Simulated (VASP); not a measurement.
V3S:

```
V S
1.0
    -4.73500    4.73500    2.29450
     4.73500   -4.73500    2.29450
     4.73500    4.73500   -2.29450
V S
12 4
Direct
  0.84320 0.84320 0.18640
  0.15680 0.34320 0.00000
  0.65680 0.65680 0.81360
  0.34320 0.15680 0.00000
  0.45000 0.45000 0.40000
  0.55000 0.95000 0.00000
  0.05000 0.05000 0.60000
  0.95000 0.55000 0.00000
  0.00000 0.35500 0.35500
  0.64500 0.00000 0.64500
  0.00000 0.64500 0.64500
  0.35500 0.00000 0.35500
  0.50000 0.78510 0.28510
  0.21490 0.50000 0.71490
  0.50000 0.21490 0.71490
  0.78510 0.50000 0.28510
```

* Program: VASP 6.6.1
* Task: relaxation of cell and atoms
* Functional: PBE
* Potentials or basis: VASP PAW PBE potentials, release 64 (V_sv, S)
* Cutoff: 520 eV
* k mesh: 7 × 7 × 7
* Occupations: gaussian, width 0.1 eV
* Spin: collinear spin, ferromagnetic start
* Starting moments: [2.0, 2.0, 2.0, 2.0, 2.0, 2.0, 2.0, 2.0, 2.0, 2.0, 2.0, 2.0, 0.0, 0.0, 0.0, 0.0] μB

At the start: pressure -2.4 GPa; volume 12.86 Å³/atom.

Problem. Where does the relaxation end?

Solution. Over 12 steps the energy falls by 14.7 meV/atom and the volume is 12.68 Å³/atom (-1.4 %); space group I-42m (No. 121, to 0.05 Å); moment 0.00 μB per cell.

Step by step:
```
step  energy change (eV)  largest force (eV/Å)  pressure (GPa)  volume (Å³)
   1              0.0000                0.9704           -2.39       205.77
   2             -0.1856                0.2121            2.77       200.11
   3             -0.1893                0.2527            2.08       200.77
   4             -0.2083                0.2190           -1.53       204.29
   5             -0.2167                0.2159           -0.31       203.02
   6             -0.2262                0.1512           -0.11       202.90
   7             -0.2315                0.0956            0.15       202.74
   8             -0.2346                0.0386           -0.14       203.11
   9             -0.2348                0.0283           -0.27       203.21
  10             -0.2348                0.0226            0.36       202.59
  11             -0.2352                0.0191            0.05       202.90
  12             -0.2354                0.0071            0.00       202.93
```

Final structure:
```xyz
16
Lattice="-4.7219 4.7219 2.2753 4.7219 -4.7219 2.2753 4.7219 4.7219 -2.2753" Properties=species:S:1:pos:R:3 pbc="T T T"
V     0.8634    0.8634    3.4677
V     0.8634   -0.8634    1.0830
V     3.8586    3.8586    1.1923
V    -0.8634    0.8634    1.0830
V     1.8851    1.8851    1.1915
V     1.8851   -1.8851    3.3592
V     2.8369    2.8369   -1.0839
V    -1.8851    1.8851    3.3592
V     3.3767    0.0000    0.0000
V     0.0000    6.0672    0.0000
V     6.0672    0.0000    0.0000
V     0.0000    3.3767    0.0000
S     2.7279    0.0000    2.2753
S     4.7219    1.9941    0.0000
S     1.9941    4.7219    0.0000
S     0.0000    2.7279    2.2753
```

Time and hardware: the PBE cell relaxation behind this (16 atoms in its input) took 73 min (wall time) on 4 MPI ranks of Intel Xeon 6975P-C (Granite Rapids). Launch command: `mpirun -np 4 vasp_std > vasp.out`. The host was shared with other jobs, which can slow a run.
